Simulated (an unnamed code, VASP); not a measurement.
# BaTiO3 in two plane-wave programs

Aim: how closely do two programs agree when they are given the same cell, functional and k mesh? The cell is taken from a series of runs on this material, whose earlier steps may have relaxed, scaled, displaced or heated it; both programs get it as it stands.

Main program and level: unnamed code; plane waves, with VASP 6.6.1 beside it; HF with an exact-exchange share of 1.

## Step 1: Starting point

Symmetry: P4mm, No. 99, tetragonal system. The conventional cell has a = 3.990 Å, b = 3.990 Å, c = 4.023 Å, α = 90.00°, β = 90.00°, γ = 90.00°. Ba has 12 O at 2.80 to 2.87 Å nearest. Nearest to Ti lie 6 O at 1.84 to 2.18 Å. Nearest to O lie 2 Ti at 1.84 to 2.18 Å and 4 Ba at 2.82 Å. Nearest to O lie 2 Ti at 2.00 Å and 4 Ba at 2.80 to 2.87 Å. Farther neighbours and most contacts between anions are not listed.

## Step 2: unnamed code: single point, HF with an exact-exchange share of 1

The unnamed code runs on its default PAW (the set named soft_2) files.

A single point takes one fixed geometry, so differences don't come from the geometry; what else differs is listed under the comparison.

The input, input.yaml:

```yaml
crystal:
  lattice:
    - [3.99048, 0.0, 0.0]
    - [0.0, 3.99048, 0.0]
    - [0.0, 0.0, 4.02303]
  atoms:
    - { symbol: Ba, position: [0.0, 0.0, 0.0] }
    - { symbol: Ti, position: [0.5, 0.5, 0.522] }
    - { symbol: O, position: [0.5, 0.5, 0.979] }
    - { symbol: O, position: [0.5, 0.0, 0.488] }
    - { symbol: O, position: [0.0, 0.5, 0.488] }
kpoints:
  mp_grid: { grid: [4, 4, 4] }
  band_path:
    path:
      - [0.0, 0.0, 0.0]
      - [0.0, 0.5, 0.0]
      - [0.5, 0.5, 0.0]
      - [0.0, 0.0, 0.5]
      - [0.0, 0.5, 0.5]
      - [0.5, 0.5, 0.5]
    npoints: 1
hamiltonian:
  xc: hf
scf:
  occupations: { method: fixed }
  n_extra_bands: 5
output:
  eigenvalues: true
```

The run is started by

```console
dft run input.yaml --threads 3 --pin off --max-ram 92160MiB --backend cuda --events-out ev --progress --plain --runs-dir out --devices 1 --max-vram 13GiB
```

Numbers of over 12 decimals in the logs are rounded to 6 here.

The program printed:

```text
scf.n_extra_bands = 5 over 20 filled bands (N_el = 40.0): the run solves 25 bands
GPUs: using 1 of 1 available (devices: 1).
Engine: dft, x86_64-unknown-linux-gnu
Pseudopotentials: kind: paw
Pseudopotential: Ba, paw, valence charge 10, recommended cutoff 420 eV (normal), Ba.paw
Pseudopotential: Ti, paw, valence charge 12, recommended cutoff 420 eV (normal), Ti.paw
Pseudopotential: O, paw, valence charge 6, recommended cutoff 420 eV (normal), O.paw
Functional definition: HF
  exchange = exact_x
  correlation = 0
davidson cushion auto → on  (no smearing: the cushion is to keep the highest requested band from converging to the state above it; pin scf.eigensolver.cushion to override)
device memory: the entry about to start is reckoned to put 0.7 GiB on a device that reports 35.0 GiB free (of which the cap on the GPU budget leaves the run 13.0 GiB)
GPU FFT provider: cuFFT
GPU libraries: cuBLAS 13.8.2, cuFFT 12.4.0, cuSOLVER 12.3.4
Crystal: 5 atoms, lattice volume = 64.062 Å³
Basis set: ecut = 420 eV, 1245 PW (Γ)
Bands: 25, of which v1, the nominal top of the filled ones, is band 20 counted from 1 (19 counted from 0)
Symmetry: 8 space group operations
Space group: P4mm (ITA 99), of the structure as read, at distance tolerance 4.0e-5 Å
k-points: 18 of 64 (time reversal used)
Non-local potential: Ba, projectors of the file, l = 0: 3, l = 1: 2, l = 2: 2, l = 3: 2
Non-local potential: Ti, projectors of the file, l = 0: 3, l = 1: 2, l = 2: 3, l = 3: 1
Non-local potential: O, projectors of the file, l = 0: 2, l = 1: 2, l = 2: 1
PAW form: soft (Blöchl's): semilocal exchange-correlation on the pseudo side does not see the compensation charge
PAW frozen core: Ba, regenerated for the run's functional, and the local potential with it (the file was generated under x = pbe(κ = 0.804, μ = 0.219515), c = pbe(β = 0.066725))
PAW frozen core: Ti, regenerated for the run's functional, and the local potential with it (the file was generated under x = pbe(κ = 0.804, μ = 0.219515), c = pbe(β = 0.066725))
PAW frozen core: O, regenerated for the run's functional, and the local potential with it (the file was generated under x = pbe(κ = 0.804, μ = 0.219515), c = pbe(β = 0.066725))
PAW one-centre angular grid: Ba, 194 points (default); XC on 64 Gauss nodes
PAW one-centre angular grid: Ti, 590 points (default); XC on 64 Gauss nodes
PAW one-centre angular grid: O, 110 points (default); XC on 64 Gauss nodes
Initial density: superposition of atomic densities (neutral atoms: chi_scale 0, normalization atom), corrected by the library's trained network
Initial wavefunctions: pseudopotential atomic-orbital guess
GPU buffer pool allocated for 19683 grid points (all kernels)
GPU transforms: local potential and band sums: pruned to the plane-wave sphere, on 27×27×27
Functional: x = pbe(κ = 0.804, μ = 0.219515), c = none, warm-up for x = 0 pbe(κ = 0.804, μ = 0.219515) + 1 exact, c = none
SCF iter   1: F=—  HF=-10027.438983 eV  |F-HF|=—  |Δ(HF+E_count)|=         —  Δρ=1.71e-2  dr2=1.73e-1  ethr=1.77e-3  ⟨swp⟩=7.7  Hψ=2223  notcnv=0
preconditioner: auto → none  [insulator: Δε(μ)=2.170 eV  Ē_g=12.120 eV  n_scr=18 (ndim 8)  ℏωp=26.2 eV  f_vac=0.000]
SCF iter   2: F=—  HF=-10027.485220 eV  |F-HF|=—  |Δ(HF+E_count)|=   4.62e-2  Δρ=2.51e-2  dr2=4.38e-1  ethr=4.31e-4  ⟨swp⟩=4.3  Hψ=1422  notcnv=0  defer=1  recentre
iter 3 solved again at ethr=1.27e-5 eV; its pass at ethr=4.31e-4 eV (dr2=5.09e-3 eV) is discarded
SCF iter   3: F=—  HF=-10027.413795 eV  |F-HF|=—  |Δ(HF+E_count)|=   7.14e-2  Δρ=2.99e-3  dr2=5.50e-3  ethr=1.27e-5  ⟨swp⟩=4.5  Hψ=2472  notcnv=0  defer=2
SCF iter   4: F=-10027.414070 eV  HF=-10027.413621 eV  |F-HF|=4.49e-4  |Δ(HF+E_count)|=   1.74e-4  Δρ=9.95e-4  dr2=3.02e-4  ethr=1.27e-5  ⟨swp⟩=3.0  Hψ=1024  notcnv=0
SCF 1 stopped early in 4 iterations: F = -10027.414070 eV  dr2 = 3.02e-4
  greatest PAW one-centre occupation: 0.999 electrons in one spin orbital (limit 2), on the Ti atom at site 1 (counted from 0), in its partial waves of l = 0
device memory: the entry about to start is reckoned to put 1.3 GiB on a device that reports 34.5 GiB free (of which the cap on the GPU budget leaves the run 13.0 GiB)
GPU FFT provider: cuFFT
GPU libraries: cuBLAS 13.8.2, cuFFT 12.4.0, cuSOLVER 12.3.4
Initial density: handed on by an earlier stage of this run
Initial wavefunctions: those handed on with the density
GPU buffer pool allocated for 19683 grid points (all kernels)
GPU transforms: local potential and band sums: pruned to the plane-wave sphere, on 27×27×27
Functional: x = 0 pbe(κ = 0.804, μ = 0.219515) + 1 exact, c = none
Exchange kernel: α = 1.0000, full range, Wigner–Seitz truncation, v(0) = 8779.3447 eV·Å³, q-mesh 4×4×4, nearest image of the exchange supercell L = 15.96 Å, pair-density grid 24×24×24, without the augmentation charges, whose exchange is taken in its separable form by FFT convolution over the k-point mesh (sized by the pseudopotential files, 27×27×27 at the most), smooth part of the exact exchange by density-matrix convolution in up to 2.64 GiB of GPU memory as planned if the GPU has room (build and FFT work areas not counted)
Frozen-core exchange: fock
SCF iter   1: F=—  HF=-10043.754913 eV  |F-HF|=—  |Δ(HF+E_count)|=         —  Δρ=5.17e-2  dr2=2.47e0  ethr=7.56e-6  ⟨swp⟩=8.2  Hψ=2687  notcnv=0
[...]
Frozen-core exchange: fock
[...]
preconditioner: auto → none  [insulator: Δε(μ)=12.129 eV  Ē_g=23.274 eV  n_scr=18 (ndim 8)  ℏωp=25.4 eV  f_vac=0.001]
[...]
SCF iter   3: F=—  HF=-10043.845753 eV  |F-HF|=—  |Δ(HF+E_count)|=   1.84e-4  Δρ=3.45e-4  dr2=8.19e-5  ethr=5.65e-7  ⟨swp⟩=4.4  Hψ=1552  notcnv=0
iter 4 solved again at ethr=1.30e-8 eV; its pass at ethr=1.66e-7 eV (dr2=5.18e-6 eV) is discarded
SCF iter   4: F=-10043.845720 eV  HF=-10043.845726 eV  |F-HF|=5.32e-6  |Δ(HF+E_count)|=   2.77e-5  Δρ=1.30e-4  dr2=8.31e-6  ethr=1.30e-8  ⟨swp⟩=3.2  Hψ=2336  notcnv=0
SCF 3 stopped early in 4 iterations: F = -10043.845720 eV  dr2 = 8.31e-6
hybrid outer 2: dexx = +2.991e-3 eV, tail = 2.10e-4 eV, Δε = 1.31e-1 eV (about 1.44e-2 eV left of the loop's levels)
GPU FFT provider: cuFFT
GPU libraries: cuBLAS 13.8.2, cuFFT 12.4.0, cuSOLVER 12.3.4
GPU buffer pool allocated for 19683 grid points (all kernels)
GPU transforms: local potential and band sums: pruned to the plane-wave sphere, on 27×27×27
Exchange kernel: α = 1.0000, full range, Wigner–Seitz truncation, v(0) = 8779.3447 eV·Å³, q-mesh 4×4×4, nearest image of the exchange supercell L = 15.96 Å, pair-density grid 24×24×24, without the augmentation charges, whose exchange is taken in its separable form by FFT convolution over the k-point mesh (sized by the pseudopotential files, 27×27×27 at the most), smooth part of the exact exchange by density-matrix convolution in up to 2.64 GiB of GPU memory as planned if the GPU has room (build and FFT work areas not counted)
Frozen-core exchange: fock
SCF iter   1: F=—  HF=-10043.845132 eV  |F-HF|=—  |Δ(HF+E_count)|=         —  Δρ=1.25e-4  dr2=1.30e-5  ethr=2.62e-6  ⟨swp⟩=3.8  Hψ=1094  notcnv=0
preconditioner: auto → none  [insulator: Δε(μ)=12.133 eV  Ē_g=23.255 eV  n_scr=18 (ndim 8)  ℏωp=25.4 eV  f_vac=0.001]
SCF iter   2: F=—  HF=-10043.845162 eV  |F-HF|=—  |Δ(HF+E_count)|=   3.01e-5  Δρ=1.09e-4  dr2=4.24e-6  ethr=1.45e-8  ⟨swp⟩=5.1  Hψ=1743  notcnv=0  defer=5
iter 3 solved again at ethr=3.45e-10 eV; its pass at ethr=7.81e-9 eV (dr2=1.38e-7 eV) is discarded
SCF iter   3: F=-10043.845163 eV  HF=-10043.845163 eV  |F-HF|=1.46e-7  |Δ(HF+E_count)|=   7.05e-7  Δρ=2.00e-5  dr2=2.67e-7  ethr=3.45e-10  ⟨swp⟩=2.6  Hψ=2525  notcnv=0  defer=1
SCF 4 stopped early in 3 iterations: F = -10043.845163 eV  dr2 = 2.67e-7
hybrid outer 3: dexx = +4.638e-5 eV, tail = 3.47e-6 eV, Δε = 1.39e-2 eV (about 1.93e-3 eV left of the loop's levels)
GPU FFT provider: cuFFT
GPU libraries: cuBLAS 13.8.2, cuFFT 12.4.0, cuSOLVER 12.3.4
GPU buffer pool allocated for 19683 grid points (all kernels)
GPU transforms: local potential and band sums: pruned to the plane-wave sphere, on 27×27×27
Exchange kernel: α = 1.0000, full range, Wigner–Seitz truncation, v(0) = 8779.3447 eV·Å³, q-mesh 4×4×4, nearest image of the exchange supercell L = 15.96 Å, pair-density grid 24×24×24, without the augmentation charges, whose exchange is taken in its separable form by FFT convolution over the k-point mesh (sized by the pseudopotential files, 27×27×27 at the most), smooth part of the exact exchange by density-matrix convolution in up to 2.64 GiB of GPU memory as planned if the GPU has room (build and FFT work areas not counted)
Frozen-core exchange: fock
SCF iter   1: F=—  HF=-10043.845153 eV  |F-HF|=—  |Δ(HF+E_count)|=         —  Δρ=1.68e-5  dr2=2.23e-7  ethr=4.34e-8  ⟨swp⟩=5.1  Hψ=1123  notcnv=0
preconditioner: auto → none  [insulator: Δε(μ)=12.132 eV  Ē_g=23.253 eV  n_scr=18 (ndim 8)  ℏωp=25.4 eV  f_vac=0.001]
SCF iter   2: F=—  HF=-10043.845154 eV  |F-HF|=—  |Δ(HF+E_count)|=   6.80e-7  Δρ=1.58e-5  dr2=1.00e-7  ethr=1.85e-10  ⟨swp⟩=5.7  Hψ=1710  notcnv=0  defer=9
SCF iter   3: F=-10043.845154 eV  HF=-10043.845154 eV  |F-HF|=1.09e-8  |Δ(HF+E_count)|=   5.46e-8  Δρ=5.15e-6  dr2=1.50e-8  ethr=1.60e-10  ⟨swp⟩=5.6  Hψ=1553  notcnv=0  defer=11
SCF 5 converged in 3 iterations: F = -10043.845154 eV  dr2 = 1.50e-8
hybrid outer 4: dexx = +1.033e-6 eV, tail = 9.49e-8 eV, Δε = 1.21e-3 eV (about 1.86e-4 eV left of the loop's levels)
the search or the solves at the SCF's close seem to have found levels that the self-consistency loop had missed (the run counts 1). By its estimate they hold under 1e-12 electrons; where the run keeps them, the occupations were computed again with them
device memory: the entry about to start is reckoned to put 0.4 GiB on a device that reports 36.2 GiB free (of which the cap on the GPU budget leaves the run 13.0 GiB)
NSCF: frozen V_eff on 6 k-points
hybrid SCF converged: 4 outer / 17 inner (+4 warm-up), last move |dexx| = 1.03e-6 eV, tail = 9.49e-8 eV
Stability not checked: this state was not tested for a lower state beside it, because the functional holds exact exchange (a hybrid, or Hartree-Fock), whose exchange loop this test does not read (fock_operator; see scf.lower_state_search)
Free energy (F): -10043.845154 eV
Frozen-core exchange: fock
Harris-Foulkes:  -10043.845154 eV  (|F-HF|=1.09e-8)
Internal energy: -10043.845154 eV  (E = F + TS)
E sigma→0 (E₀):  -10043.845154 eV
Fermi energy:    5.684243 eV
--- Per-component energies (eV) ---
  E_band       = -478.181739
  E_kinetic    = 980.348230
  E_local      = -2063.107287  (includes V_loc(G=0)·N_el)
  E_nonlocal   = 176.539936
  E_hartree    = 801.251335
  E_xc         = 0.000000
  E_vxc        = 0.000000  (∫ρ·V_xc dr)
  E_exx        = -539.789089  (= α·E_x^exact, valence–valence)
  E_paw        = -6581.580664  (= ΣΔE_a)
  E_vpaw       = -94.892763  (= ΣTr[D̂ρ^β])
  E_aug_tail   = 0.007398  (compensation charges beyond the density's cutoff)
  E_ewald      = -2816.176581
  E_core_change = -1.338432  (= ΣΔE_core)
  E_smearing   = -0.000000  (= −TS)
  E_closure    = 0.000000  (closes the sum)
  Σ components = -10043.845154   (vs F -10043.845154, Δ=1.82e-12)
--- Band table (eV; the first three rows and the last of 18) ---
  k-point 0: bands = [... 16 lower, 4.1572, 5.3386, 5.4863, 5.4863, 17.8162, 18.0901, 18.0901, 19.9993, ... 1 higher]
  k-point 1: bands = [... 16 lower, 3.7871, 4.1766, 5.1847, 5.1847, 17.9364, 19.1381, 19.1381, 20.0056, ... 1 higher]
  k-point 2: bands = [... 16 lower, 3.4262, 3.4443, 4.8871, 4.8871, 18.0656, 20.0120, 20.2179, 20.2179, ... 1 higher]
  k-point 17: bands = [... 16 lower, 3.1458, 5.5127, 5.5127, 5.6842, 21.1480, 21.1480, 21.2434, 22.4784, ... 1 higher]
```

Run time: 23 s. Hardware: 1 × NVIDIA H100 80GB HBM3 (shared by up to 6 runs) with 3 threads of AMD EPYC 7R13 (Zen 3), shared host; peak memory 1.3 GiB.

(Part 1 of 2 ends here.)

[Lines on the potential files, build, host, timing and source positions are cut from VASP's logs without a mark.]

[Logs are printed without paths, hosts, clocks, repeated set-up lines and the standing remarks that a program may print on its own settings, such as how far it seeks lower states.]

[Hosts, paths, dates, database ids (printed as entryN), source tags and the programs' standing remarks are cut or masked in the printed files.]

[VASP runs that did not converge can be left out without a line of their own.]
